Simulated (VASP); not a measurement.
The electronic bands computed for SnS2 (Berndtite-2T), space group P-3m1.

Computed with VASP 6.6.1: PBE; plane waves and PAW (Sn_d_GW, S_GW). Run with PAW datasets (Sn_d_GW, S_GW), PAW release PBE 64, 3×3×2 k-mesh, ENCUT 300 eV, ISMEAR 0, SIGMA 0.01 eV.

The database entry behind the starting cell differs from later determinations by our own check (c about 0.5 % short), so it need not match the best structure at ambient conditions.

The highest empty bands on the path are converged less tightly, to about 0.1 eV. The electronic bands at the labelled points (eV, zero at the valence-band top; v1 is the highest filled band, c1 the lowest empty one):

| point | v4 | v3 | v2 | v1 | c1 | c2 | c3 | c4 |
| --- | --- | --- | --- | --- | --- | --- | --- | --- |
| Γ | -0.67 | -0.38 | -0.38 | -0.01 | 1.93 | 3.61 | 5.39 | 5.39 |
| 0.45 of the way | -2.01 | -1.79 | -0.15 | -0.15 | 2.71 | 4.61 | 6.08 | 6.10 |
| M | -2.79 | -2.61 | -1.07 | -0.31 | 1.69 | 4.43 | 5.91 | 6.08 |
| 0.45 of the way | -3.16 | -2.75 | -1.10 | -1.10 | 2.06 | 5.59 | 5.94 | 6.69 |
| K | -3.62 | -3.27 | -1.45 | -1.45 | 2.01 | 6.96 | 6.96 | 7.72 |
| 0.45 of the way | -3.44 | -1.50 | -1.34 | -0.24 | 2.68 | 5.84 | 5.95 | 6.50 |
| Γ | -0.67 | -0.38 | -0.38 | -0.01 | 1.93 | 3.61 | 5.39 | 5.39 |
| 0.55 of the way | -0.73 | -0.73 | -0.30 | -0.30 | 2.70 | 3.66 | 5.23 | 5.23 |
| A | -0.76 | -0.76 | -0.25 | -0.25 | 3.09 | 3.69 | 5.12 | 5.12 |
| 0.55 of the way | -1.87 | -1.71 | -1.28 | -0.45 | 2.19 | 5.09 | 6.22 | 6.50 |
| L | -2.44 | -1.85 | -0.77 | -0.66 | 1.47 | 4.65 | 5.49 | 6.34 |
| 0.55 of the way | -3.61 | -2.74 | -0.57 | -0.39 | 2.47 | 5.21 | 5.79 | 6.39 |
| H | -4.14 | -3.65 | -0.37 | -0.37 | 3.06 | 5.33 | 5.33 | 7.05 |
| 0.45 of the way | -2.84 | -1.94 | -0.81 | -0.80 | 2.74 | 5.35 | 6.35 | 6.37 |
| A | -0.76 | -0.76 | -0.25 | -0.25 | 3.09 | 3.69 | 5.12 | 5.12 |
| jump to L | -2.44 | -1.85 | -0.77 | -0.66 | 1.47 | 4.65 | 5.49 | 6.34 |
| 0.55 of the way | -2.54 | -2.46 | -0.78 | -0.46 | 1.46 | 4.51 | 6.21 | 6.41 |
| M | -2.79 | -2.61 | -1.07 | -0.31 | 1.69 | 4.43 | 5.91 | 6.08 |
| jump to K | -3.62 | -3.27 | -1.45 | -1.45 | 2.01 | 6.96 | 6.96 | 7.72 |
| 0.45 of the way | -3.88 | -3.44 | -0.97 | -0.97 | 2.43 | 6.19 | 6.19 | 7.44 |
| H | -4.14 | -3.65 | -0.37 | -0.37 | 3.06 | 5.33 | 5.33 | 7.05 |

Of the projections kept (Sn, S), the largest for each band there; the rest of the weight can lie on other orbitals:

| point | v4 | v3 | v2 | v1 | c1 | c2 | c3 | c4 |
| --- | --- | --- | --- | --- | --- | --- | --- | --- |
| Γ | S 0.79 | S 0.89 | S 0.89 | S 0.90 | S 0.51 | Sn 0.60 | Sn 0.72 | Sn 0.72 |
| M | S 0.78 | S 0.68 | S 0.86 | S 0.90 | Sn 0.52 | Sn 0.56 | S 0.63 | Sn 0.59 |
| K | S 0.68 | S 0.64 | S 0.90 | S 0.90 | S 0.51 | S 0.62 | S 0.62 | Sn 0.51 |
| Γ | S 0.79 | S 0.89 | S 0.89 | S 0.90 | S 0.51 | Sn 0.60 | Sn 0.72 | Sn 0.72 |
| A | S 0.80 | S 0.80 | S 0.88 | S 0.88 | S 0.53 | Sn 0.62 | Sn 0.74 | Sn 0.74 |
| L | S 0.66 | S 0.76 | S 0.88 | S 0.90 | Sn 0.51 | S 0.62 | Sn 0.61 | S 0.51 |

What does this show?

The 26 valence electrons fill 13 bands exactly, which allows a gap. On this path the gap is indirect, 1.40 eV, with the valence top between K and Γ and the conduction bottom between L and M. The least direct gap is 1.91 eV.

Measured cost: 7.6 s on 8 MPI ranks of Intel Xeon 6975P-C (Granite Rapids), shared host (VASP, SCF and bands, PBE, SnS2, 3 atoms, k-mesh 3×3×2, cutoff 300 eV).

[Hosts, paths, dates, database ids (printed as entryN), source tags and the programs' standing remarks are cut or masked in the printed files.]

[Pressures printed for these runs are not shown converged in the cutoff: they can be off by several GPa and have the wrong sign.]

[In band tables of VASP the shares of atoms and orbitals are scaled to a sum of 1 inside the atoms' spheres.]
